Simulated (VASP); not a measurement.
# YCrO4 (I4_1/amd) in VASP: single point with r2SCAN

Aim: the single point of YCrO4 with r2SCAN.

Everything below comes from runs of VASP 6.6.1. Logs are shortened: lines on timing, memory, paths and dates and some standing lists are left out, and cuts for length are marked.

**1. The cell of the first run**

Symmetry: I4_1/amd, No. 141, tetragonal system. The conventional cell has a = 7.117 Å, b = 7.117 Å, c = 6.241 Å, α = 90.00°, β = 90.00°, γ = 90.00°. Y (site symmetry -4m2) has 8 O at 2.30 to 2.43 Å within 3.0 Å. Cr (site symmetry -4m2) has 4 O at 1.69 Å within 2.3 Å. Within 2.5 Å of O (site symmetry m) lie 1 Cr at 1.69 Å and 2 Y at 2.30 to 2.43 Å.

**2. Single point, r2SCAN, collinear spin, ferromagnetic start**

POSCAR reads:

```
YCrO4
1.0
   -3.5582560718      3.5582560718      3.1203932716
    3.5582560718     -3.5582560718      3.1203932716
    3.5582560718      3.5582560718     -3.1203932716
Y Cr O
2 2 8
Direct
    0.0000000000      0.0000000000      0.0000000000
    0.7500000000      0.2500000000      0.5000000000
    0.5000000000      0.5000000000      0.0000000000
    0.2500000000      0.7500000000      0.5000000000
    0.5111945173      0.3276089504      0.1835855669
    0.0776089504      0.3940233835      0.3164144331
    0.1440233835      0.3276089504      0.8164144331
    0.0776089504      0.7611945173      0.6835855669
    0.2388054827      0.9223910496      0.3164144331
    0.6723910496      0.4888054827      0.8164144331
    0.6059766165      0.9223910496      0.6835855669
    0.6723910496      0.8559766165      0.1835855669
```

INCAR.step1 reads:

```
PREC = Accurate
ENCUT = 520
ISMEAR = 0
SIGMA = 0.02
LREAL = F
LASPH = T
NELM = 150
ISPIN = 2
MAGMOM = 0 0 0.88 0.88 0 0 0 0 0 0 0 0
LMAXMIX = 4
NBANDS = 63
GGA = PE
ALGO = Normal
EDIFF = 1E-4
LWAVE = T
LCHARG = F
KPAR = 4
```

INCAR.step2 reads:

```
PREC = Accurate
ENCUT = 520
EDIFF = 1E-6
ISMEAR = 0
SIGMA = 0.02
LREAL = F
LASPH = T
NELM = 150
ALGO = Normal
ISIF = 2
LWAVE = F
LCHARG = T
ISPIN = 2
MAGMOM = 0 0 0.88 0.88 0 0 0 0 0 0 0 0
LORBIT = 11
LMAXMIX = 4
METAGGA = R2SCAN
LMIXTAU = T
LVHAR = T
NBANDS = 63
ISTART = 1
KPAR = 4
```

KPOINTS reads:

```
Automatic mesh
0
Gamma
  6 6 6
```

Potentials or basis: VASP PAW PBE potentials, release 64 (Y_sv, Cr_pv, O).

The run is started by

```
> cat potpaw_PBE.64/Y_sv/POTCAR potpaw_PBE.64/Cr_pv/POTCAR potpaw_PBE.64/O/POTCAR > POTCAR
> cp INCAR.step1 INCAR
> mpirun -np 4 vasp_std > vasp.out
> cp INCAR.step2 INCAR
> mpirun -np 4 vasp_std > vasp.out
```

OUTCAR:

```text
PREC = Accurate
   ENCUT = 520
   EDIFF = 1E-6
   ISMEAR = 0
   LREAL = F
   LASPH = T
   NELM = 150
   ISIF = 2
   ISPIN = 2
   LORBIT = 11
   METAGGA = R2SCAN
   ISTART = 1

 ion  position               nearest neighbor table
   1  0.000  0.000  0.000-   6 2.30   8 2.30   9 2.30  11 2.30   7 2.43   5 2.43  12 2.43  10 2.43
                             3 3.12   3 3.12   2 3.89   2 3.89   2 3.89   2 3.89
   2  0.750  0.250  0.500-   5 2.30   7 2.30  10 2.30  12 2.30   6 2.43  11 2.43   8 2.43   9 2.43
                             4 3.12   4 3.12   1 3.89   1 3.89   1 3.89   1 3.89
   3  0.500  0.500  0.000-   5 1.69  10 1.69   7 1.69  12 1.69   1 3.12   1 3.12
   4  0.250  0.750  0.500-   8 1.69   9 1.69   6 1.69  11 1.69   2 3.12   2 3.12
   5  0.511  0.328  0.184-   3 1.69   2 2.30   1 2.43
   6  0.078  0.394  0.316-   4 1.69   1 2.30   2 2.43
   7  0.144  0.328  0.816-   3 1.69   2 2.30   1 2.43
   8  0.078  0.761  0.684-   4 1.69   1 2.30   2 2.43
   9  0.239  0.922  0.316-   4 1.69   1 2.30   2 2.43
  10  0.672  0.489  0.816-   3 1.69   2 2.30   1 2.43
  11  0.606  0.922  0.684-   4 1.69   1 2.30   2 2.43
  12  0.672  0.856  0.184-   3 1.69   2 2.30   1 2.43

  LATTYP: Found a body centered tetragonal cell.
 ALAT       =     7.1165121436
 C/A-ratio  =     0.8769445505

  Lattice vectors:

 A1 = (  -3.5582560718,   3.5582560718,   3.1203932716)
 A2 = (   3.5582560718,  -3.5582560718,   3.1203932716)
 A3 = (   3.5582560718,   3.5582560718,  -3.1203932716)

Analysis of symmetry for initial positions (statically):
=====================================================================
 Subroutine PRICEL returns:
 Original cell was already a primitive cell.

 Routine SETGRP: Setting up the symmetry group for a
 body centered tetragonal supercell.

 Subroutine GETGRP returns: Found 16 space group operations
 (whereof  8 operations were pure point group operations)
 out of a pool of 16 trial point group operations.

The static configuration has the point symmetry D_2d.
 The point group associated with its full space group is D_4h.

Analysis of symmetry for dynamics (positions and initial velocities):
=====================================================================
 Subroutine PRICEL returns:
 Original cell was already a primitive cell.

 Routine SETGRP: Setting up the symmetry group for a
 body centered tetragonal supercell.

 Subroutine GETGRP returns: Found 16 space group operations
 (whereof  8 operations were pure point group operations)
 out of a pool of 16 trial point group operations.

The dynamic configuration has the point symmetry D_2d.
 The point group associated with its full space group is D_4h.

Analysis of structural, dynamic, and magnetic symmetry:
=====================================================================
 Subroutine PRICEL returns:
 Original cell was already a primitive cell.

 Routine SETGRP: Setting up the symmetry group for a
 body centered tetragonal supercell.

 Subroutine GETGRP returns: Found 16 space group operations
 (whereof  8 operations were pure point group operations)
 out of a pool of 16 trial point group operations.

The overall configuration has the point symmetry D_2d.
 The point group associated with its full space group is D_4h.

 Subroutine INISYM returns: Found 16 space group operations
 (whereof  8 operations are pure point group operations),
 and found     1 'primitive' translations

----------------------------------------------------------------------------------------

                                     Primitive cell

  volume of cell :     158.0315

  direct lattice vectors                    reciprocal lattice vectors
    -3.558256072  3.558256072  3.120393272     0.000000000  0.140518274  0.160236213
     3.558256072 -3.558256072  3.120393272     0.140518274  0.000000000  0.160236213
     3.558256072  3.558256072 -3.120393272     0.140518274  0.140518274  0.000000000

  length of vectors
     5.921083238  5.921083238  5.921083238     0.213122099  0.213122099  0.198722848

  position of ions in fractional coordinates (direct lattice)
     0.000000000  0.000000000  0.000000000
     0.750000000  0.250000000  0.500000000
     0.500000000  0.500000000  0.000000000
     0.250000000  0.750000000  0.500000000
     0.511194517  0.327608950  0.183585567
     0.077608950  0.394023383  0.316414433
     0.144023383  0.327608950  0.816414433
     0.077608950  0.761194517  0.683585567
     0.238805483  0.922391050  0.316414433
     0.672391050  0.488805483  0.816414433
     0.605976617  0.922391050  0.683585567
     0.672391050  0.855976617  0.183585567

  ion indices of the primitive-cell ions
   primitive index   ion index
                 1           1
                 2           2
                 3           3
[... 64 lines left out ...]
   number of dos      NEDOS =    301   number of ions     NIONS =     12
   total plane-waves  NPLWV = 110592
   dimension x,y,z NGX =    48 NGY =   48 NGZ =   48
   dimension x,y,z NGXF=    96 NGYF=   96 NGZF=   96
   ions per type =               2   2   8
   NGX,Y,Z   is equivalent  to a cutoff of  13.48, 13.48, 13.48 a.u.
   NGXF,Y,Z  is equivalent  to a cutoff of  26.95, 26.95, 26.95 a.u.
 SYSTEM =  unknown system
   PREC   = accura    normal or accurate (medium, high low for compatibility)
   ISTART =      1    job   : 0-new  1-cont  2-samecut
   ICHARG =      0    charge: 1-file 2-atom 10-const
   ISPIN  =      2    spin polarized calculation?
   LNONCOLLINEAR =      F non collinear calculations
   LSORBIT =      F    spin-orbit coupling
   LASPH  =      T    aspherical Exc in radial PAW
   ENCUT  =  520.0 eV  38.22 Ry    6.18 a.u.  11.01 11.01 11.01*2*pi/ulx,y,z
   NELM   =    150;   NELMIN=  2; NELMDL=  0     # of ELM steps
   EDIFF  = 0.1E-05   stopping-criterion for ELM
   LREAL  =      F    real-space projection
   EDIFFG = 0.1E-04   stopping-criterion for IOM
   NSW    =      0    number of steps for IOM
   IBRION =     -1    ionic relax: 0-MD 1-quasi-New 2-CG
   NFREE  =      0    steps in history (QN), initial steepest desc. (CG)
   ISIF   =      2    stress and relaxation
   ISYM   =      2    0-nonsym 1-usesym 2-fastsym
   POTIM  = 0.5000    time-step for ionic-motion
   TEBEG  =    0.0;   TEEND  =   0.0 temperature during run
   PSTRESS=    0.0 pullay stress
   NELECT =      94.0000    total number of electrons
   NUPDOWN=      -1.0000    fix difference up-down
   EMIN   =  10.00;   EMAX   =-10.00  energy-range for DOS
   EFERMI =   0.00;   METHOD = LEGACY
   ISMEAR =     0;   SIGMA  =   0.02  broadening in eV -4-tet -1-fermi 0-gaus
   EFERMI_NEDOS =   21; number of points for ismear=-14 and -15
   IALGO  =     38    algorithm
   IMIX   =      4    mixing-type and parameters
     AMIX     =   0.40;   BMIX     =  1.00
     AMIX_MAG =   1.60;   BMIX_MAG =  1.00
  volume/ion in A,a.u.               =      13.17        88.87
  Fermi-wavevector in a.u.,A,eV,Ry     =   1.376796  2.601767 25.790751  1.895567
  Thomas-Fermi vector in A             =   2.502008
   LORBIT       =     11    0 simple, 1 ext, 2 COOP (PROOUT), +10 PAW based schemes
   METAGGA = R2SCAN    functional components
   LHFCALC =     F    Hartree Fock is set to
   AEXX    =    0.0000 exact exchange contribution
   IVDW    =     0    specifies the selected vdW correction
   LEPSILON=     F    determine dielectric tensor
   LRPA    =     F    only Hartree local field effects (RPA)
 spin polarized calculation
 Gauss-broadening in eV      SIGMA  =   0.02
  energy-cutoff  :      520.00
  volume of cell :      158.03
 maximum number of plane-waves:      4296
 NGX is ok and might be reduce to    48
   NGX = 23   NGY = 23   NGZ = 23

 number of electron      94.0000023 magnetization       2.0000001

 Free energy of the ion-electron system (eV)
  ---------------------------------------------------
  ext. energy  EPLUGINS =         0.00000000
  ---------------------------------------------------
  free energy    TOTEN  =      -152.50676956 eV

  energy without entropy =     -152.50545400  energy(sigma->0) =     -152.50611178

 E-fermi :   3.3114     XC(G=0): -10.8743

 val. band max:        3.3043273875   @ k =  -0.1667   0.1667   0.0000
 cond. band min:       3.3131141788   @ k =   0.5000   0.1667   0.0000
 fundamental gap:      0.0087867913
 Fermi energy:         3.3113949094

 spin component 1

 k-point     1 :       0.0000    0.0000    0.0000
  band No.  band energies     occupation
      1     -43.8779      1.00000
      2     -43.8779      1.00000
      3     -43.8757      1.00000
      4     -43.8757      1.00000
      5     -43.8431      1.00000
      6     -43.8431      1.00000
[... 1477 lines left out ...]
     58       5.9758      0.00000
     59       8.6829      0.00000

 [... further k-points ...]

 spin component 2

 k-point     1 :       0.0000    0.0000    0.0000
  band No.  band energies     occupation
      1     -42.7077      1.00000
      2     -42.7077      1.00000
      3     -42.7052      1.00000
      4     -42.7052      1.00000
      5     -42.0498      1.00000
      6     -42.0498      1.00000
[... 1477 lines left out ...]
     58       6.3919      0.00000
     59       8.7397      0.00000

 [... further k-points ...]

 [bands above 59 left out]

------------------------ aborting loop because EDIFF is reached ----------------------------------------

  FORCE on cell =-STRESS in cart. coord.  units (eV):
  Direction    XX          YY          ZZ          XY          YZ          ZX
  --------------------------------------------------------------------------------------
  -------------------------------------------------------------------------------------
  Total        1.0216106      1.0216106      1.3239966      0.0000000      0.0000000      0.0000000
  in kB       10.3574359     10.3574359     13.4231284      0.0000000      0.0000000      0.0000000
  external PRESSURE =      11.3793334 kB  Pullay stress =       0.0000000 kB

 VOLUME and BASIS-vectors are now :
 -----------------------------------------------------------------------------
  energy-cutoff  :      520.00
  volume of cell :      158.03
      direct lattice vectors                 reciprocal lattice vectors
    -3.558256072  3.558256072  3.120393272     0.000000000  0.140518274  0.160236213
     3.558256072 -3.558256072  3.120393272     0.140518274  0.000000000  0.160236213
     3.558256072  3.558256072 -3.120393272     0.140518274  0.140518274  0.000000000

 POSITION                                       TOTAL-FORCE (eV/Angst)
 -----------------------------------------------------------------------------------
      0.00000      0.00000      0.00000        -0.000000     -0.000000     -0.000000
     -0.00000      3.55826      1.56020        -0.000000     -0.000000      0.000000
      0.00000      0.00000      3.12039        -0.000000     -0.000000     -0.000000
      3.55826     -0.00000      1.56020        -0.000000     -0.000000      0.000000
      0.00000      1.30649      2.04454        -0.000000      0.188005     -0.152124
      2.25177      0.00000      0.48434        -0.188005     -0.000000     -0.152124
      3.55826      2.25177     -1.07586        -0.000000     -0.188005     -0.152124
      4.86474      0.00000      0.48434         0.188005     -0.000000     -0.152124
      3.55826     -1.30649      2.63605        -0.000000     -0.188005      0.152124
      2.25177      3.55826      1.07586        -0.188005     -0.000000      0.152124
      3.55826      1.30649      2.63605         0.000000      0.188005      0.152124
      1.30649      0.00000      4.19625         0.188005     -0.000000      0.152124
 -----------------------------------------------------------------------------------
    total drift:                               -0.000000      0.000000     -0.000000

  FREE ENERGIE OF THE ION-ELECTRON SYSTEM (eV)
  ---------------------------------------------------
  free  energy   TOTEN  =      -152.5067695554 eV

  energy  without entropy=     -152.5054540048  energy(sigma->0) =     -152.50611178

 total charge

# of ion       s       p       d       f       tot
--------------------------------------------------
    1        2.142   6.408   0.841   0.131   9.522
    2        2.142   6.408   0.841   0.131   9.522
    3        0.766   6.618   4.393   0.000  11.777
    4        0.766   6.618   4.393   0.000  11.777
    5        1.582   3.480   0.000   0.000   5.061
    6        1.582   3.480   0.000   0.000   5.061
    7        1.582   3.480   0.000   0.000   5.061
    8        1.582   3.480   0.000   0.000   5.061
    9        1.582   3.480   0.000   0.000   5.061
   10        1.582   3.480   0.000   0.000   5.061
   11        1.582   3.480   0.000   0.000   5.061
   12        1.582   3.480   0.000   0.000   5.061
--------------------------------------------------
tot         18.470  53.887  10.467   0.262  83.086

 magnetization (x)

# of ion       s       p       d       f       tot
--------------------------------------------------
    1        0.005   0.007   0.020   0.001   0.034
    2        0.005   0.007   0.020   0.001   0.034
    3        0.086   0.006   0.974   0.000   1.066
    4        0.086   0.006   0.974   0.000   1.066
    5       -0.000  -0.015   0.000   0.000  -0.016
    6       -0.000  -0.015   0.000   0.000  -0.016
    7       -0.000  -0.015   0.000   0.000  -0.016
    8       -0.000  -0.015   0.000   0.000  -0.016
    9       -0.000  -0.015   0.000   0.000  -0.016
   10       -0.000  -0.015   0.000   0.000  -0.016
   11       -0.000  -0.015   0.000   0.000  -0.016
   12       -0.000  -0.015   0.000   0.000  -0.016
--------------------------------------------------
tot          0.181  -0.097   1.988   0.002   2.074
```

It took 84 min on 4 MPI ranks of AMD EPYC 7R43 (Zen 3), shared host; peak memory 0.78 GiB.

Results:

```
Free energy                                           : -152.5068 eV
Pressure                                              : 1.1 GPa
Largest force                                         : 0.242 eV/Å
Band gap on the k mesh                                : zero (filled and empty bands overlap)
Net moment                                            : 2.00 μB per cell
Site moments                                          : Y +0.03; Cr +1.07; O -0.02 μB
Valence electrons inside the program's atomic spheres : Y 9.52; Cr 11.78; O 5.06
```

Forces in eV/Å, atoms in the order of the input:
```
Y    0.000  0.000  0.000
Y    0.000  0.000  0.000
Cr   0.000  0.000  0.000
Cr   0.000  0.000  0.000
O    0.000  0.188 -0.152
O   -0.188  0.000 -0.152
O    0.000 -0.188 -0.152
O    0.188  0.000 -0.152
O    0.000 -0.188  0.152
O   -0.188  0.000  0.152
O    0.000  0.188  0.152
O    0.188  0.000  0.152
```

Levels at points of the mesh, in eV from the Fermi level:
Spin up:
| k point | band 46 | band 47 | band 48 | band 49 | band 50 | band 51 |
| --- | --- | --- | --- | --- | --- | --- |
| (0.00, 0.00, 0.00) | -2.42 | -0.70 | -0.35 | 0.04 | 0.43 | 0.53 |
| (0.50, 0.00, 0.00) | -2.59 | -0.08 | 0.03 | 0.05 | 0.30 | 0.53 |
| (0.50, 0.50, 0.00) | -2.82 | -0.22 | -0.22 | 0.19 | 0.19 | 0.53 |
| (0.50, 0.50, 0.50) | -3.08 | -0.24 | -0.24 | 0.37 | 0.37 | 0.53 |
Spin down:
```tsv
k point	band 43	band 44	band 45	band 46	band 47	band 48	band 49	band 50
(0.00, 0.00, 0.00)	-2.90	-2.85	-2.85	-2.51	0.55	1.48	1.63	1.94
(0.50, 0.00, 0.00)	-3.28	-3.26	-2.67	-2.58	1.22	1.38	1.92	1.95
(0.50, 0.50, 0.00)	-3.23	-3.23	-2.88	-2.88	1.30	1.30	1.96	1.96
(0.50, 0.50, 0.50)	-3.29	-3.29	-2.99	-2.99	1.50	1.50	1.96	1.96
```

Caveat: the PAW data sets were made with another functional, which shifts forces and pressure a little; semilocal functionals often make such compounds metallic where correlation or magnetic order opens a gap, which also shifts bond lengths; only a ferromagnetic start was run, and an antiferromagnetic order may lie lower in energy. With open d or f shells a metallic result of r2SCAN can be an artefact of self-interaction; +U or a hybrid may open a gap.
